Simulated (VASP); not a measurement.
# NbB2 (P6/mmm) in VASP: further runs

Runs on NbB2. Level: PBEsol. Tasks: single point, relaxation of cell and atoms.

Everything below comes from runs of VASP 6.6.1. Logs are shortened: lines on timing, memory, paths and dates and some standing lists are left out, and cuts for length are marked.

## Step 1: The cell of the first run

The structure is hexagonal, space group P6/mmm (No. 191). Conventional cell: a = 3.093 Å, b = 3.093 Å, c = 3.295 Å, α = 90.00°, β = 90.00°, γ = 120.00°. Nb (site symmetry 6/mmm) has 12 B at 2.43 Å and 6 Nb at 3.09 Å within 3.2 Å. Within 2.4 Å of B (site symmetry -6m2) lie 3 B at 1.79 Å.

## Step 2: Single point, PBEsol

Contents of INCAR:

```
SYSTEM = NbB2
ALGO = Normal
EDIFF = 1E-6
ENCUT = 520
GGA = PS
ISIF = 2
ISMEAR = 1
LASPH = .True.
LCHARG = .False.
LREAL = .False.
LWAVE = .False.
NBANDS = 16
NELM = 60
PREC = Accurate
SIGMA = 0.1
```

Contents of KPOINTS:

```
k-points
0
Gamma
  11 11 9
  0 0 0
```

Contents of POSCAR:

```
NbB2
1.0
    3.0926051349      0.0000000000      0.0000000000
   -1.5463025675      2.6782746107      0.0000000000
    0.0000000000      0.0000000000      3.2950295865
Nb B
1 2
Direct
    0.0000000000      0.0000000000      0.0000000000
    0.3333333333      0.6666666667      0.5000000000
    0.6666666667      0.3333333333      0.5000000000
```

Potentials or basis: VASP PAW PBE potentials, release 64 (Nb_sv, B).

Launch:

```console
$ cat potpaw_PBE.64/Nb_sv/POTCAR potpaw_PBE.64/B/POTCAR > POTCAR
$ mpirun -np 1 vasp_std > vasp.out
```

OUTCAR:

```text
SYSTEM = NbB2
   EDIFF = 1E-6
   ENCUT = 520
   GGA = PS
   ISIF = 2
   ISMEAR = 1
   LASPH = .True.
   LREAL = .False.
   NELM = 60
   PREC = Accurate

 ion  position               nearest neighbor table
   1  0.000  0.000  0.000-   2 2.43   3 2.43   2 2.43   3 2.43   3 2.43   3 2.43   2 2.43   2 2.43
                             3 2.43   3 2.43   2 2.43   2 2.43
   2  0.333  0.667  0.500-   3 1.79   3 1.79   3 1.79   1 2.43   1 2.43   1 2.43   1 2.43   1 2.43
                             1 2.43
   3  0.667  0.333  0.500-   2 1.79   2 1.79   2 1.79   1 2.43   1 2.43   1 2.43   1 2.43   1 2.43
                             1 2.43

  LATTYP: Found a hexagonal cell.
 ALAT       =     3.0926051349
 C/A-ratio  =     1.0654543476

  Lattice vectors:

 A1 = (   3.0926051349,   0.0000000000,   0.0000000000)
 A2 = (  -1.5463025675,   2.6782746107,   0.0000000000)
 A3 = (   0.0000000000,   0.0000000000,   3.2950295865)

Analysis of symmetry for initial positions (statically):
=====================================================================
 Subroutine PRICEL returns:
 Original cell was already a primitive cell.

 Routine SETGRP: Setting up the symmetry group for a
 hexagonal supercell.

 Subroutine GETGRP returns: Found 24 space group operations
 (whereof 24 operations were pure point group operations)
 out of a pool of 24 trial point group operations.

The static configuration has the point symmetry D_6h.

Analysis of symmetry for dynamics (positions and initial velocities):
=====================================================================
 Subroutine PRICEL returns:
 Original cell was already a primitive cell.

 Routine SETGRP: Setting up the symmetry group for a
 hexagonal supercell.

 Subroutine GETGRP returns: Found 24 space group operations
 (whereof 24 operations were pure point group operations)
 out of a pool of 24 trial point group operations.

The dynamic configuration has the point symmetry D_6h.

 Subroutine INISYM returns: Found 24 space group operations
 (whereof 24 operations are pure point group operations),
 and found     1 'primitive' translations

----------------------------------------------------------------------------------------

                                     Primitive cell

  volume of cell :      27.2922

  direct lattice vectors                    reciprocal lattice vectors
     3.092605135  0.000000000  0.000000000     0.323351982  0.186687354  0.000000000
    -1.546302567  2.678274611  0.000000000     0.000000000  0.373374708  0.000000000
     0.000000000  0.000000000  3.295029587     0.000000000  0.000000000  0.303487411

  length of vectors
     3.092605135  3.092605135  3.295029587     0.373374708  0.373374708  0.303487411

  position of ions in fractional coordinates (direct lattice)
     0.000000000  0.000000000  0.000000000
     0.333333333  0.666666667  0.500000000
     0.666666667  0.333333333  0.500000000

  ion indices of the primitive-cell ions
   primitive index   ion index
                 1           1
                 2           2
                 3           3

----------------------------------------------------------------------------------------

 KPOINTS: k-points

Automatic generation of k-mesh.
 Grid dimensions read from file:
 generate k-points for:   11   11    9

 Generating k-lattice:

  Cartesian coordinates                     Fractional coordinates (reciprocal lattice)
     0.029395635  0.016971578  0.000000000     0.090909091  0.000000000  0.000000000
     0.000000000  0.033943155  0.000000000     0.000000000  0.090909091  0.000000000
     0.000000000  0.000000000  0.033720823     0.000000000  0.000000000  0.111111111

  Length of vectors
     0.033943155  0.033943155  0.033720823

  Shift w.r.t. Gamma in fractional coordinates (k-lattice)
     0.000000000  0.000000000  0.000000000

 Subroutine IBZKPT returns following result:
 ===========================================

 Found     80 irreducible k-points:

 Following reciprocal coordinates:
            Coordinates               Weight
  0.000000  0.000000  0.000000      1.000000
  0.090909  0.000000  0.000000      6.000000
  0.181818  0.000000  0.000000      6.000000
  0.272727  0.000000  0.000000      6.000000
  0.363636  0.000000  0.000000      6.000000
  0.454545  0.000000  0.000000      6.000000
[... 16 lines left out ...]
  0.090909  0.090909  0.111111     12.000000
  0.181818  0.090909  0.111111     24.000000
 [... further k-points ...]
   k-points           NKPTS =     80   k-points in BZ     NKDIM =     80   number of bands    NBANDS=     16
   number of dos      NEDOS =    301   number of ions     NIONS =      3
   total plane-waves  NPLWV =  16128
   dimension x,y,z NGX =    24 NGY =   24 NGZ =   28
   dimension x,y,z NGXF=    48 NGYF=   48 NGZF=   56
   ions per type =               1   2
   NGX,Y,Z   is equivalent  to a cutoff of  12.90, 12.90, 14.13 a.u.
   NGXF,Y,Z  is equivalent  to a cutoff of  25.80, 25.80, 28.25 a.u.
 SYSTEM =  NbB2
   PREC   = accura    normal or accurate (medium, high low for compatibility)
   ISTART =      0    job   : 0-new  1-cont  2-samecut
   ICHARG =      2    charge: 1-file 2-atom 10-const
   ISPIN  =      1    spin polarized calculation?
   LNONCOLLINEAR =      F non collinear calculations
   LSORBIT =      F    spin-orbit coupling
   LASPH  =      T    aspherical Exc in radial PAW
   ENCUT  =  520.0 eV  38.22 Ry    6.18 a.u.   5.75  5.75  6.13*2*pi/ulx,y,z
   NELM   =     60;   NELMIN=  2; NELMDL= -5     # of ELM steps
   EDIFF  = 0.1E-05   stopping-criterion for ELM
   LREAL  =      F    real-space projection
   EDIFFG = 0.1E-04   stopping-criterion for IOM
   NSW    =      0    number of steps for IOM
   IBRION =     -1    ionic relax: 0-MD 1-quasi-New 2-CG
   NFREE  =      0    steps in history (QN), initial steepest desc. (CG)
   ISIF   =      2    stress and relaxation
   ISYM   =      2    0-nonsym 1-usesym 2-fastsym
   POTIM  = 0.5000    time-step for ionic-motion
   TEBEG  =    0.0;   TEEND  =   0.0 temperature during run
   PSTRESS=    0.0 pullay stress
   NELECT =      19.0000    total number of electrons
   NUPDOWN=      -1.0000    fix difference up-down
   EMIN   =  10.00;   EMAX   =-10.00  energy-range for DOS
   EFERMI =   0.00;   METHOD = LEGACY
   ISMEAR =     1;   SIGMA  =   0.10  broadening in eV -4-tet -1-fermi 0-gaus
   EFERMI_NEDOS =   21; number of points for ismear=-14 and -15
   IALGO  =     38    algorithm
   IMIX   =      4    mixing-type and parameters
     AMIX     =   0.40;   BMIX     =  1.00
     AMIX_MAG =   1.60;   BMIX_MAG =  1.00
  volume/ion in A,a.u.               =       9.10        61.39
  Fermi-wavevector in a.u.,A,eV,Ry     =   1.450930  2.741860 28.642948  2.105197
  Thomas-Fermi vector in A             =   2.568485
   LORBIT       =      0    0 simple, 1 ext, 2 COOP (PROOUT), +10 PAW based schemes
   GGA     = PS    functional components
   LHFCALC =     F    Hartree Fock is set to
   AEXX    =    0.0000 exact exchange contribution
   IVDW    =     0    specifies the selected vdW correction
   LEPSILON=     F    determine dielectric tensor
   LRPA    =     F    only Hartree local field effects (RPA)
 non-spin polarized calculation
 Methfessel and Paxton  Order N= 1 SIGMA  =   0.10
  energy-cutoff  :      520.00
  volume of cell :       27.29
 maximum number of plane-waves:       749
 NGX is ok and might be reduce to    24
   NGX = 11   NGY = 11   NGZ = 13

 number of electron      19.0000002 magnetization

 Free energy of the ion-electron system (eV)
  ---------------------------------------------------
  ext. energy  EPLUGINS =         0.00000000
  ---------------------------------------------------
  free energy    TOTEN  =       -27.41394789 eV

  energy without entropy =      -27.41288203  energy(sigma->0) =      -27.41359260

 E-fermi :  12.6083     XC(G=0): -13.2390

 val. band max:       12.6061468898   @ k =   0.3636   0.2727   0.1111
 cond. band min:      12.6246453885   @ k =   0.1818   0.0000   0.3333
 fundamental gap:      0.0184984987
 Fermi energy:        12.6083229557

 k-point     1 :       0.0000    0.0000    0.0000
  band No.  band energies     occupation
      1     -43.0140      2.00000
      2     -19.2171      2.00000
      3     -18.7723      2.00000
      4     -18.7723      2.00000
      5      -1.7160      2.00000
      6       8.2443      2.00000
[... 8 lines left out ...]
     15      16.9220      0.00000
     16      17.0098      0.00000

 k-point     2 :       0.0909    0.0000    0.0000
  band No.  band energies     occupation
      1     -43.0067      2.00000
      2     -19.2065      2.00000
      3     -18.8372      2.00000
      4     -18.7868      2.00000
      5      -1.5445      2.00000
      6       7.8213      2.00000
[... 8 lines left out ...]
     15      17.7237      0.00000
     16      18.0874      0.00000

 k-point     3 :       0.1818    0.0000    0.0000
  band No.  band energies     occupation
      1     -42.9870      2.00000
      2     -19.1780      2.00000
      3     -19.0082      2.00000
      4     -18.8256      2.00000
      5      -1.0518      2.00000
      6       6.8200      2.00000
[... 8 lines left out ...]
     15      18.9342      0.00000
     16      19.3017      0.00000

 k-point     4 :       0.2727    0.0000    0.0000
  band No.  band energies     occupation
      1     -42.9610      2.00000
      2     -19.2256      2.00000
      3     -19.1404      2.00000
      4     -18.8758      2.00000
      5      -0.2926      2.00000
      6       5.6078      2.00000
[... 8 lines left out ...]
     15      19.1025      0.00000
     16      21.4463      0.00000
[... 324 lines left out ...]
 k-point    22 :       0.4545    0.0000    0.1111
  band No.  band energies     occupation
      1     -42.9199      2.00000
      2     -19.5245      2.00000
      3     -19.1256      2.00000
      4     -18.9434      2.00000
      5       1.8096      2.00000
      6       3.0265      2.00000
[... 8 lines left out ...]
     15      20.1818      0.00000
     16      21.9179      0.00000

 k-point    23 :       0.0909    0.0909    0.1111
  band No.  band energies     occupation
      1     -42.9903      2.00000
      2     -19.2329      2.00000
      3     -18.9462      2.00000
      4     -18.8134      2.00000
      5      -1.0290      2.00000
      6       7.2499      2.00000
[... 8 lines left out ...]
     15      18.5798      0.00000
     16      18.7006      0.00000

 k-point    24 :       0.1818    0.0909    0.1111
  band No.  band energies     occupation
      1     -42.9675      2.00000
      2     -19.1992      2.00000
      3     -19.1284      2.00000
      4     -18.8676      2.00000
      5      -0.4299      2.00000
      6       6.1765      2.00000
[... 8 lines left out ...]
     15      19.3572      0.00000
     16      20.2871      0.00000

 [... further k-points ...]
[... 5 lines left out ...]
  --------------------------------------------------------------------------------------
  -------------------------------------------------------------------------------------
  Total       -0.0169197     -0.0169197     -0.0665109      0.0000000     -0.0000000     -0.0000000
  in kB       -0.9932658     -0.9932658     -3.9044905      0.0000000     -0.0000000     -0.0000000
  external PRESSURE =      -1.9636740 kB  Pullay stress =       0.0000000 kB

 VOLUME and BASIS-vectors are now :
 -----------------------------------------------------------------------------
  energy-cutoff  :      520.00
  volume of cell :       27.29
      direct lattice vectors                 reciprocal lattice vectors
     3.092605135  0.000000000  0.000000000     0.323351982  0.186687354  0.000000000
    -1.546302567  2.678274611  0.000000000     0.000000000  0.373374708  0.000000000
     0.000000000  0.000000000  3.295029587     0.000000000  0.000000000  0.303487411

 POSITION                                       TOTAL-FORCE (eV/Angst)
 -----------------------------------------------------------------------------------
      0.00000      0.00000      0.00000        -0.000000      0.000000      0.000000
     -0.00000      1.78552      1.64751        -0.000000      0.000000     -0.000000
      1.54630      0.89276      1.64751         0.000000     -0.000000      0.000000
 -----------------------------------------------------------------------------------
    total drift:                               -0.000000      0.000000     -0.000000

  FREE ENERGIE OF THE ION-ELECTRON SYSTEM (eV)
  ---------------------------------------------------
  free  energy   TOTEN  =       -27.4139478873 eV

  energy  without entropy=      -27.4128820324  energy(sigma->0) =      -27.41359260
```

Run time: 20 s. Hardware: 1 thread of Intel Xeon 6975P-C, shared host; peak memory 0.16 GiB.

Results:

```
Free energy : -27.4139 eV
Pressure    : -0.2 GPa
```

Stress tensor (GPa, compression positive):
```
-0.10  0.00  0.00
 0.00 -0.10  0.00
 0.00  0.00 -0.39
```

Caveat: the PAW data sets were made with another functional, which shifts forces and pressure a little.

## Step 3: Relaxation of cell and atoms, PBEsol

Contents of INCAR:

```
PREC = Accurate
ENCUT = 600
EDIFF = 1E-6
ISMEAR = 1
SIGMA = 0.1
LREAL = False
LASPH = True
NELM = 100
ALGO = Normal
ISIF = 3
LWAVE = False
LCHARG = False
GGA = PS
IBRION = 2
NSW = 80
EDIFFG = -0.01
```

Contents of KPOINTS:

```
Automatic mesh
0
Gamma
  11 11 9
```

Contents of POSCAR:

```
NbB2
1.0
    3.0860000000      0.0000000000      0.0000000000
   -1.5430000000      2.6725544000      0.0000000000
    0.0000000000      0.0000000000      3.3060000000
Nb B
1 2
Direct
    0.0000000000      0.0000000000      0.0000000000
    0.3333333300      0.6666666700      0.5000000000
    0.6666666700      0.3333333300      0.5000000000
```

Potentials or basis: VASP PAW PBE potentials, release 64 (Nb_sv, B).

Launch:

```console
$ cat potpaw_PBE.64/Nb_sv/POTCAR potpaw_PBE.64/B/POTCAR > POTCAR
$ mpirun -np 1 vasp_std > vasp.out
```

OUTCAR:

```text
PREC = Accurate
   ENCUT = 600
   EDIFF = 1E-6
   ISMEAR = 1
   LREAL = False
   LASPH = True
   NELM = 100
   ISIF = 3
   GGA = PS
   IBRION = 2
   NSW = 80
   EDIFFG = -0.01

 ion  position               nearest neighbor table
   1  0.000  0.000  0.000-   2 2.43   3 2.43   2 2.43   3 2.43   3 2.43   3 2.43   2 2.43   2 2.43
                             3 2.43   3 2.43   2 2.43   2 2.43
   2  0.333  0.667  0.500-   3 1.78   3 1.78   3 1.78   1 2.43   1 2.43   1 2.43   1 2.43   1 2.43
                             1 2.43
   3  0.667  0.333  0.500-   2 1.78   2 1.78   2 1.78   1 2.43   1 2.43   1 2.43   1 2.43   1 2.43
                             1 2.43

  LATTYP: Found a hexagonal cell.
 ALAT       =     3.0860000000
 C/A-ratio  =     1.0712896954

  Lattice vectors:

 A1 = (   3.0860000000,   0.0000000000,   0.0000000000)
 A2 = (  -1.5430000000,   2.6725544000,   0.0000000000)
 A3 = (   0.0000000000,   0.0000000000,   3.3060000000)

Analysis of symmetry for initial positions (statically):
=====================================================================
 Subroutine PRICEL returns:
 Original cell was already a primitive cell.

 Routine SETGRP: Setting up the symmetry group for a
 hexagonal supercell.

 Subroutine GETGRP returns: Found 24 space group operations
 (whereof 24 operations were pure point group operations)
 out of a pool of 24 trial point group operations.

[... 312 lines left out ...]
--------------------------------------- Ionic step        5  -------------------------------------------

 number of electron      19.0000001 magnetization

 Free energy of the ion-electron system (eV)
  ---------------------------------------------------
  ext. energy  EPLUGINS =         0.00000000
  ---------------------------------------------------
  free energy    TOTEN  =       -27.41580858 eV

  energy without entropy =      -27.41477035  energy(sigma->0) =      -27.41546250

 E-fermi :  12.6227     XC(G=0): -13.2434

 val. band max:       12.6194845998   @ k =   0.3636   0.2727   0.1111
 cond. band min:      12.6428808523   @ k =   0.1818  -0.0000   0.3333
 fundamental gap:      0.0233962525
 Fermi energy:        12.6227075791

 k-point     1 :       0.0000    0.0000    0.0000
  band No.  band energies     occupation
      1     -43.0003      2.00000
      2     -19.2030      2.00000
      3     -18.7594      2.00000
      4     -18.7594      2.00000
      5      -1.7079      2.00000
      6       8.2462      2.00000
      7       8.2462      2.00000
      8       8.2796      2.00000
      9       9.5295      2.00000
     10      13.9224     -0.00000
     11      13.9224     -0.00000
     12      15.8727      0.00000
     13      15.8727      0.00000
[... 354 lines left out ...]
  band No.  band energies     occupation
      1     -42.9537      2.00000
      2     -19.1856      2.00000
      3     -19.1157      2.00000
      4     -18.8547      2.00000
      5      -0.4207      2.00000
      6       6.1809      2.00000
      7       7.6210      2.00000
      8       8.0526      2.00000
      9       9.6513      2.00000
     10      11.9217      2.00000
     11      14.1516     -0.00000
     12      14.8213      0.00000
     13      16.1431      0.00000

 [... further k-points ...]
[... 5 lines left out ...]
  --------------------------------------------------------------------------------------
  -------------------------------------------------------------------------------------
  Total        0.0088339      0.0088339     -0.0033025     -0.0000000     -0.0000000      0.0000000
  in kB        0.5190494      0.5190494     -0.1940445     -0.0000000     -0.0000000      0.0000000
  external PRESSURE =       0.2813514 kB  Pullay stress =       0.0000000 kB
[... 18 lines left out ...]
  FREE ENERGIE OF THE ION-ELECTRON SYSTEM (eV)
  ---------------------------------------------------
  free  energy   TOTEN  =       -27.4158085818 eV

  energy  without entropy=      -27.4147703508  energy(sigma->0) =      -27.41546250

 reached required accuracy - stopping structural energy minimisation
```

Run time: 81 s. Hardware: 1 thread of Intel Xeon 6975P-C, shared host; peak memory 0.19 GiB.

What came out:

```
Free energy               : -27.4158 eV
Energy gained by relaxing : 0.2 meV/atom
Ionic steps               : 5
Pressure after relaxing   : 0.0 GPa
```

The path:
```tsv
step	energy change (eV)	largest force (eV/Å)	pressure (GPa)	volume (Å³)
1	0.0000	0.0000	0.23	27.27
2	-0.0006	0.0000	-0.51	27.32
3	-0.0006	0.0000	-0.46	27.32
4	-0.0006	0.0000	0.47	27.23
5	-0.0007	0.0000	0.03	27.27
```

Final structure:
```
CELL_PARAMETERS angstrom
3.09266 0.00000 0.00000
-1.54633 2.67832 0.00000
0.00000 0.00000 3.29201
ATOMIC_POSITIONS crystal
Nb 0.00000 0.00000 0.00000
B 0.33333 0.66667 0.50000
B 0.66667 0.33333 0.50000
```

Caveat: the PAW data sets were made with another functional, which shifts forces and pressure a little.
